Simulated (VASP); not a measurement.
# KTiO2F in VASP: a series of runs

The runs below take KTiO2F through single point, with PBEsol.

All numbers are computed with VASP 6.6.1; they aren't measurements. Logs are shortened: lines on timing, memory, paths and dates and some standing lists are left out, and cuts for length are marked.

## 1. The cell of the first run

It takes space group P4/mmm (No. 123, tetragonal). The conventional cell has a = 3.876 Å, b = 3.876 Å, c = 4.185 Å, α = 90.00°, β = 90.00°, γ = 90.00°. Within 3.6 Å of K (site symmetry 4/mmm) lie 4 F at 2.74 Å and 8 O at 2.85 Å and 8 Ti at 3.45 Å. Within 2.6 Å of Ti (site symmetry 4/mmm) lie 4 O at 1.94 Å and 2 F at 2.09 Å. Within 2.6 Å of O (site symmetry mmm) lie 2 Ti at 1.94 Å. F (site symmetry 4/mmm) has 2 Ti at 2.09 Å and 4 K at 2.74 Å and 8 O at 2.85 Å within 2.9 Å.

## 2. Single point, PBEsol

Input file INCAR:

```
SYSTEM = KTiO2F
  PREC = Accurate
  ENCUT = 520
  EDIFF = 1E-7
  ISMEAR = 0
  SIGMA = 0.01
  LREAL = .False.
  LASPH = .True.
  NELM = 100
  ALGO = Normal
  ISIF = 2
  LWAVE = .False.
  LCHARG = .False.
  GGA = PS
  NBANDS = 28
```

Input file KPOINTS:

```
Automatic mesh
0
Gamma
  5 5 5
  0 0 0
```

Input file POSCAR:

```
KTiO2F
1.0
    3.8755140000      0.0000000000      0.0000000000
    0.0000000000      3.8755140000      0.0000000000
    0.0000000000      0.0000000000      4.1848040000
K Ti O F
1 1 2 1
Direct
    0.0000000000      0.0000000000      0.0000000000
    0.5000000000      0.5000000000      0.5000000000
    0.5000000000      0.0000000000      0.5000000000
    0.0000000000      0.5000000000      0.5000000000
    0.5000000000      0.5000000000      0.0000000000
```

Potentials or basis: VASP PAW PBE potentials, release 64 (K_sv, Ti_sv, O, F).

Started as:

```sh
$ cat potpaw_PBE.64/K_sv/POTCAR potpaw_PBE.64/Ti_sv/POTCAR potpaw_PBE.64/O/POTCAR potpaw_PBE.64/F/POTCAR > POTCAR
$ mpirun -np 1 vasp_std > vasp.out
```

OUTCAR:

```text
SYSTEM = KTiO2F
   PREC = Accurate
   ENCUT = 520
   EDIFF = 1E-7
   ISMEAR = 0
   LREAL = .False.
   LASPH = .True.
   NELM = 100
   ISIF = 2
   GGA = PS

 ion  position               nearest neighbor table
   1  0.000  0.000  0.000-   5 2.74   5 2.74   5 2.74   5 2.74   4 2.85   4 2.85   4 2.85   4 2.85
                             3 2.85   3 2.85   3 2.85   3 2.85
   2  0.500  0.500  0.500-   3 1.94   4 1.94   3 1.94   4 1.94   5 2.09   5 2.09
   3  0.500  0.000  0.500-   2 1.94   2 1.94   1 2.85   1 2.85   1 2.85   1 2.85
   4  0.000  0.500  0.500-   2 1.94   2 1.94   1 2.85   1 2.85   1 2.85   1 2.85
   5  0.500  0.500  0.000-   2 2.09   2 2.09   1 2.74   1 2.74   1 2.74   1 2.74

  LATTYP: Found a simple tetragonal cell.
 ALAT       =     3.8755140000
 C/A-ratio  =     1.0798061883

  Lattice vectors:

 A1 = (   3.8755140000,   0.0000000000,   0.0000000000)
 A2 = (   0.0000000000,   3.8755140000,   0.0000000000)
 A3 = (   0.0000000000,   0.0000000000,   4.1848040000)

Analysis of symmetry for initial positions (statically):
=====================================================================
 Subroutine PRICEL returns:
 Original cell was already a primitive cell.

 Routine SETGRP: Setting up the symmetry group for a
 simple tetragonal supercell.

 Subroutine GETGRP returns: Found 16 space group operations
 (whereof 16 operations were pure point group operations)
 out of a pool of 16 trial point group operations.

The static configuration has the point symmetry D_4h.

Analysis of symmetry for dynamics (positions and initial velocities):
=====================================================================
 Subroutine PRICEL returns:
 Original cell was already a primitive cell.

 Routine SETGRP: Setting up the symmetry group for a
 simple tetragonal supercell.

 Subroutine GETGRP returns: Found 16 space group operations
 (whereof 16 operations were pure point group operations)
 out of a pool of 16 trial point group operations.

The dynamic configuration has the point symmetry D_4h.

 Subroutine INISYM returns: Found 16 space group operations
 (whereof 16 operations are pure point group operations),
 and found     1 'primitive' translations

----------------------------------------------------------------------------------------

                                     Primitive cell

  volume of cell :      62.8541

  direct lattice vectors                    reciprocal lattice vectors
     3.875514000  0.000000000  0.000000000     0.258030290  0.000000000  0.000000000
     0.000000000  3.875514000  0.000000000     0.000000000  0.258030290  0.000000000
     0.000000000  0.000000000  4.184804000     0.000000000  0.000000000  0.238959817

  length of vectors
     3.875514000  3.875514000  4.184804000     0.258030290  0.258030290  0.238959817

  position of ions in fractional coordinates (direct lattice)
     0.000000000  0.000000000  0.000000000
     0.500000000  0.500000000  0.500000000
     0.500000000  0.000000000  0.500000000
     0.000000000  0.500000000  0.500000000
     0.500000000  0.500000000  0.000000000

  ion indices of the primitive-cell ions
   primitive index   ion index
                 1           1
                 2           2
                 3           3
                 4           4
                 5           5

----------------------------------------------------------------------------------------

 KPOINTS: Automatic mesh

Automatic generation of k-mesh.
 Grid dimensions read from file:
 generate k-points for:    5    5    5

 Generating k-lattice:

  Cartesian coordinates                     Fractional coordinates (reciprocal lattice)
     0.051606058  0.000000000  0.000000000     0.200000000  0.000000000  0.000000000
     0.000000000  0.051606058  0.000000000     0.000000000  0.200000000  0.000000000
     0.000000000  0.000000000  0.047791963     0.000000000  0.000000000  0.200000000

  Length of vectors
     0.051606058  0.051606058  0.047791963

  Shift w.r.t. Gamma in fractional coordinates (k-lattice)
     0.000000000  0.000000000  0.000000000

 Subroutine IBZKPT returns following result:
 ===========================================

 Found     18 irreducible k-points:

 Following reciprocal coordinates:
            Coordinates               Weight
  0.000000  0.000000  0.000000      1.000000
  0.200000  0.000000  0.000000      4.000000
  0.400000  0.000000  0.000000      4.000000
  0.200000  0.200000  0.000000      4.000000
  0.400000  0.200000  0.000000      8.000000
  0.400000  0.400000  0.000000      4.000000
[... 10 lines left out ...]
  0.400000  0.200000  0.400000     16.000000
  0.400000  0.400000  0.400000      8.000000
   k-points           NKPTS =     18   k-points in BZ     NKDIM =     18   number of bands    NBANDS=     28
   number of dos      NEDOS =    301   number of ions     NIONS =      5
   total plane-waves  NPLWV =  28800
   dimension x,y,z NGX =    30 NGY =   30 NGZ =   32
   dimension x,y,z NGXF=    60 NGYF=   60 NGZF=   64
   ions per type =               1   1   2   1
   NGX,Y,Z   is equivalent  to a cutoff of  12.87, 12.87, 12.71 a.u.
   NGXF,Y,Z  is equivalent  to a cutoff of  25.74, 25.74, 25.42 a.u.
 SYSTEM =  KTiO2F
   PREC   = accura    normal or accurate (medium, high low for compatibility)
   ISTART =      0    job   : 0-new  1-cont  2-samecut
   ICHARG =      2    charge: 1-file 2-atom 10-const
   ISPIN  =      1    spin polarized calculation?
   LNONCOLLINEAR =      F non collinear calculations
   LSORBIT =      F    spin-orbit coupling
   LASPH  =      T    aspherical Exc in radial PAW
   ENCUT  =  520.0 eV  38.22 Ry    6.18 a.u.   7.21  7.21  7.78*2*pi/ulx,y,z
   NELM   =    100;   NELMIN=  2; NELMDL= -5     # of ELM steps
   EDIFF  = 0.1E-06   stopping-criterion for ELM
   LREAL  =      F    real-space projection
   EDIFFG = 0.1E-05   stopping-criterion for IOM
   NSW    =      0    number of steps for IOM
   IBRION =     -1    ionic relax: 0-MD 1-quasi-New 2-CG
   NFREE  =      0    steps in history (QN), initial steepest desc. (CG)
   ISIF   =      2    stress and relaxation
   ISYM   =      2    0-nonsym 1-usesym 2-fastsym
   POTIM  = 0.5000    time-step for ionic-motion
   TEBEG  =    0.0;   TEEND  =   0.0 temperature during run
   PSTRESS=    0.0 pullay stress
   NELECT =      40.0000    total number of electrons
   NUPDOWN=      -1.0000    fix difference up-down
   EMIN   =  10.00;   EMAX   =-10.00  energy-range for DOS
   EFERMI =   0.00;   METHOD = LEGACY
   ISMEAR =     0;   SIGMA  =   0.01  broadening in eV -4-tet -1-fermi 0-gaus
   EFERMI_NEDOS =   21; number of points for ismear=-14 and -15
   IALGO  =     38    algorithm
   IMIX   =      4    mixing-type and parameters
     AMIX     =   0.40;   BMIX     =  1.00
     AMIX_MAG =   1.60;   BMIX_MAG =  1.00
  volume/ion in A,a.u.               =      12.57        84.83
  Fermi-wavevector in a.u.,A,eV,Ry     =   1.408154  2.661026 26.978973  1.982899
  Thomas-Fermi vector in A             =   2.530341
   LORBIT       =      0    0 simple, 1 ext, 2 COOP (PROOUT), +10 PAW based schemes
   GGA     = PS    functional components
   LHFCALC =     F    Hartree Fock is set to
   AEXX    =    0.0000 exact exchange contribution
   IVDW    =     0    specifies the selected vdW correction
   LEPSILON=     F    determine dielectric tensor
   LRPA    =     F    only Hartree local field effects (RPA)
 non-spin polarized calculation
 Gauss-broadening in eV      SIGMA  =   0.01
  energy-cutoff  :      520.00
  volume of cell :       62.85
 maximum number of plane-waves:      1702
 NGX is ok and might be reduce to    30
   NGX = 15   NGY = 15   NGZ = 15

 number of electron      40.0000011 magnetization

 Free energy of the ion-electron system (eV)
  ---------------------------------------------------
  ext. energy  EPLUGINS =         0.00000000
  ---------------------------------------------------
  free energy    TOTEN  =       -36.09110277 eV

  energy without entropy =      -36.09110277  energy(sigma->0) =      -36.09110277

 E-fermi :   2.8975     XC(G=0): -10.7678

 val. band max:        2.8134473678   @ k =   0.4000   0.4000   0.2000
 cond. band min:       3.8720085490   @ k =   0.0000   0.0000   0.0000
 fundamental gap:      1.0585611812
 Fermi energy:         2.8974595310

 k-point     1 :       0.0000    0.0000    0.0000
  band No.  band energies     occupation
      1     -54.3997      2.00000
      2     -30.9304      2.00000
      3     -30.6183      2.00000
      4     -30.6183      2.00000
      5     -25.1566      2.00000
      6     -20.8187      2.00000
[... 20 lines left out ...]
     27       9.8279      0.00000
     28      10.5102      0.00000

 k-point     2 :       0.2000    0.0000    0.0000
  band No.  band energies     occupation
      1     -54.3992      2.00000
      2     -30.9294      2.00000
      3     -30.6432      2.00000
      4     -30.6174      2.00000
      5     -25.1412      2.00000
      6     -20.8330      2.00000
[... 20 lines left out ...]
     27      10.3173      0.00000
     28      11.0245      0.00000

 k-point     3 :       0.4000    0.0000    0.0000
  band No.  band energies     occupation
      1     -54.3983      2.00000
      2     -30.9279      2.00000
      3     -30.6831      2.00000
      4     -30.6158      2.00000
      5     -25.1161      2.00000
      6     -20.8562      2.00000
[... 20 lines left out ...]
     27      11.7847      0.00000
     28      11.9396      0.00000

 k-point     4 :       0.2000    0.2000    0.0000
  band No.  band energies     occupation
      1     -54.3986      2.00000
      2     -30.9285      2.00000
      3     -30.6425      2.00000
      4     -30.6418      2.00000
      5     -25.1286      2.00000
      6     -20.8390      2.00000
[... 392 lines left out ...]
     27      11.6853      0.00000
     28      12.1195      0.00000

 k-point    17 :       0.4000    0.2000    0.4000
  band No.  band energies     occupation
      1     -54.3970      2.00000
      2     -30.9837      2.00000
      3     -30.6804      2.00000
      4     -30.6394      2.00000
      5     -25.0995      2.00000
      6     -20.6129      2.00000
[... 20 lines left out ...]
     27      11.8094      0.00000
     28      12.0893      0.00000

 k-point    18 :       0.4000    0.4000    0.4000
  band No.  band energies     occupation
      1     -54.3961      2.00000
      2     -30.9819      2.00000
      3     -30.6786      2.00000
      4     -30.6785      2.00000
      5     -25.0867      2.00000
      6     -20.6032      2.00000
[... 20 lines left out ...]
     27      11.3776      0.00000
     28      11.4852      0.00000

------------------------ aborting loop because EDIFF is reached ----------------------------------------

  FORCE on cell =-STRESS in cart. coord.  units (eV):
  Direction    XX          YY          ZZ          XY          YZ          ZX
  --------------------------------------------------------------------------------------
  -------------------------------------------------------------------------------------
  Total       -1.8603079     -1.8603079     -1.6456088      0.0000000     -0.0000000      0.0000000
  in kB      -47.4200132    -47.4200132    -41.9472439      0.0000000     -0.0000000      0.0000000
  external PRESSURE =     -45.5957567 kB  Pullay stress =       0.0000000 kB

 VOLUME and BASIS-vectors are now :
 -----------------------------------------------------------------------------
  energy-cutoff  :      520.00
  volume of cell :       62.85
      direct lattice vectors                 reciprocal lattice vectors
     3.875514000  0.000000000  0.000000000     0.258030290  0.000000000  0.000000000
     0.000000000  3.875514000  0.000000000     0.000000000  0.258030290  0.000000000
     0.000000000  0.000000000  4.184804000     0.000000000  0.000000000  0.238959817

 POSITION                                       TOTAL-FORCE (eV/Angst)
 -----------------------------------------------------------------------------------
      0.00000      0.00000      0.00000         0.000000      0.000000      0.000000
      1.93776      1.93776      2.09240         0.000000      0.000000      0.000000
      1.93776      0.00000      2.09240         0.000000      0.000000      0.000000
      0.00000      1.93776      2.09240         0.000000      0.000000      0.000000
      1.93776      1.93776      0.00000         0.000000      0.000000      0.000000
 -----------------------------------------------------------------------------------
    total drift:                                0.000000      0.000000     -0.000000

  FREE ENERGIE OF THE ION-ELECTRON SYSTEM (eV)
  ---------------------------------------------------
  free  energy   TOTEN  =       -36.0911027708 eV

  energy  without entropy=      -36.0911027708  energy(sigma->0) =      -36.09110277
```

Wall time 30 s (1 thread of Intel Xeon 8481C, shared host); peak memory 0.19 GiB.

Results:

* Free energy: -36.0911 eV
* Pressure: -4.6 GPa
* Band gap on the k mesh: 1.06 eV (least direct gap 1.65 eV)

Stress tensor (GPa, compression positive):
```
-4.74  0.00  0.00
 0.00 -4.74  0.00
 0.00  0.00 -4.19
```

Levels at points of the mesh, in eV from the valence-band top:
```
           k point  band 17  band 18  band 19  band 20  band 21  band 22  band 23  band 24
(0.00, 0.00, 0.00)    -1.71    -1.27    -0.59    -0.59     1.06     1.06     1.37     2.22
```

Caveat: the cell stands under tension; the PAW data sets were made with another functional, which shifts forces and pressure a little. A k mesh can miss the band edges.

## 3. Single point, PBEsol

This run uses another cell than the first one, of 12.16 Å³/atom.

Input file INCAR:

```
SYSTEM = KTiO2F
  PREC = Accurate
  ENCUT = 520
  EDIFF = 1E-6
  ISMEAR = 0
  SIGMA = 0.01
  LREAL = .FALSE.
  LASPH = .TRUE.
  NELM = 60
  ALGO = Normal
  ISIF = 2
  LWAVE = .FALSE.
  LCHARG = .FALSE.
  GGA = PS
  NBANDS = 28
```

Input file KPOINTS:

```
Automatic mesh
0
G
  5 5 5
  0 0 0
```

POSCAR: that of step 2 with these lines changed.

```diff
@@ -3,4 +3,4 @@
     3.8755140000      0.0000000000      0.0000000000
-    0.0000000000      3.8755140000      0.0000000000
-    0.0000000000      0.0000000000      4.1848040000
+    0.0000000000      3.8286972772      0.0000000000
+    0.0000000000      0.0000000000      4.0984503996
 K Ti O F
```

Potentials or basis: VASP PAW PBE potentials, release 64 (K_sv, Ti_sv, O, F).

Started as:

```sh
$ cat potpaw_PBE.64/K_sv/POTCAR potpaw_PBE.64/Ti_sv/POTCAR potpaw_PBE.64/O/POTCAR potpaw_PBE.64/F/POTCAR > POTCAR
$ mpirun -np 1 vasp_std > vasp.out
```

OUTCAR:

```text
SYSTEM = KTiO2F
   PREC = Accurate
   ENCUT = 520
   EDIFF = 1E-6
   ISMEAR = 0
   LREAL = .FALSE.
   LASPH = .TRUE.
   NELM = 60
   ISIF = 2
   GGA = PS

 ion  position               nearest neighbor table
   1  0.000  0.000  0.000-   5 2.72   5 2.72   5 2.72   5 2.72   4 2.80   4 2.80   4 2.80   4 2.80
                             3 2.82   3 2.82   3 2.82   3 2.82
   2  0.500  0.500  0.500-   3 1.91   3 1.91   4 1.94   4 1.94   5 2.05   5 2.05
   3  0.500  0.000  0.500-   2 1.91   2 1.91   1 2.82   1 2.82   1 2.82   1 2.82
   4  0.000  0.500  0.500-   2 1.94   2 1.94   1 2.80   1 2.80   1 2.80   1 2.80
   5  0.500  0.500  0.000-   2 2.05   2 2.05   1 2.72   1 2.72   1 2.72   1 2.72

  LATTYP: Found a simple orthorhombic cell.
 ALAT       =     3.8286972772
 B/A-ratio  =     1.0122278466
 C/A-ratio  =     1.0704555892

  Lattice vectors:

 A1 = (   0.0000000000,  -3.8286972772,   0.0000000000)
 A2 = (   3.8755140000,   0.0000000000,   0.0000000000)
 A3 = (   0.0000000000,   0.0000000000,   4.0984503996)

Analysis of symmetry for initial positions (statically):
=====================================================================
 Subroutine PRICEL returns:
 Original cell was already a primitive cell.
[... 173 lines left out ...]
  free energy    TOTEN  =       -36.11436886 eV

  energy without entropy =      -36.11436886  energy(sigma->0) =      -36.11436886

 E-fermi :   3.1955     XC(G=0): -10.9479

 val. band max:        3.0650571964   @ k =   0.4000   0.4000   0.2000
 cond. band min:       4.1662598171   @ k =   0.0000   0.0000   0.0000
 fundamental gap:      1.1012026207
 Fermi energy:         3.1954940019

 k-point     1 :       0.0000    0.0000    0.0000
  band No.  band energies     occupation
      1     -54.0548      2.00000
      2     -30.6046      2.00000
      3     -30.2981      2.00000
      4     -30.2788      2.00000
      5     -24.8542      2.00000
      6     -20.7936      2.00000
[... 733 lines left out ...]
     27      12.1922      0.00000
     28      12.5015      0.00000

 [... further k-points ...]
[... 5 lines left out ...]
  --------------------------------------------------------------------------------------
  -------------------------------------------------------------------------------------
  Total       -1.0490289      0.2079673      0.1444839      0.0000000      0.0000000      0.0000000
  in kB      -27.6374522      5.4790556      3.8065359      0.0000000      0.0000000      0.0000000
  external PRESSURE =      -6.1172869 kB  Pullay stress =       0.0000000 kB

 VOLUME and BASIS-vectors are now :
 -----------------------------------------------------------------------------
  energy-cutoff  :      520.00
  volume of cell :       60.81
      direct lattice vectors                 reciprocal lattice vectors
     3.875514000  0.000000000  0.000000000     0.258030290  0.000000000  0.000000000
     0.000000000  3.828697277  0.000000000     0.000000000  0.261185444  0.000000000
     0.000000000  0.000000000  4.098450400     0.000000000  0.000000000  0.243994657

 POSITION                                       TOTAL-FORCE (eV/Angst)
 -----------------------------------------------------------------------------------
      0.00000      0.00000      0.00000         0.000000      0.000000      0.000000
      1.93776      1.91435      2.04923         0.000000      0.000000      0.000000
      1.93776      0.00000      2.04923         0.000000      0.000000      0.000000
      0.00000      1.91435      2.04923         0.000000      0.000000      0.000000
      1.93776      1.91435      0.00000         0.000000      0.000000      0.000000
 -----------------------------------------------------------------------------------
    total drift:                                0.000000      0.000000     -0.000000

  FREE ENERGIE OF THE ION-ELECTRON SYSTEM (eV)
  ---------------------------------------------------
  free  energy   TOTEN  =       -36.1143688572 eV

  energy  without entropy=      -36.1143688572  energy(sigma->0) =      -36.11436886
```

stdout:

```text
POSCAR found type information on POSCAR K TiO F
 POSCAR found :  4 types and       5 ions
 scaLAPACK will be used
 -----------------------------------------------------------------------------
|                                                                             |
|                                                                             |
|     You enforced a specific xc type in the INCAR file but a different       |
|     I HOPE YOU KNOW WHAT YOU ARE DOING!                                     |
|                                                                             |
 -----------------------------------------------------------------------------

 LDA part: xc-table for (Slater+PW92), standard interpolation
 POSCAR, INCAR and KPOINTS ok, starting setup
 FFT: planning ... GRIDC
 FFT: planning ... GRID_SOFT
 FFT: planning ... GRID
 WAVECAR not read
 entering main loop
```

Wall time 48 s (1 thread of Intel Xeon 8481C, shared host); peak memory 0.2 GiB.

What came out:

```
Free energy            : -36.1144 eV
Pressure               : -0.6 GPa
Band gap on the k mesh : 1.10 eV (least direct gap 1.66 eV)
```

Stress tensor (GPa, compression positive):
```
-2.76  0.00  0.00
 0.00  0.55  0.00
 0.00  0.00  0.38
```

Caveat: the PAW data sets were made with another functional, which shifts forces and pressure a little. A k mesh can miss the band edges.
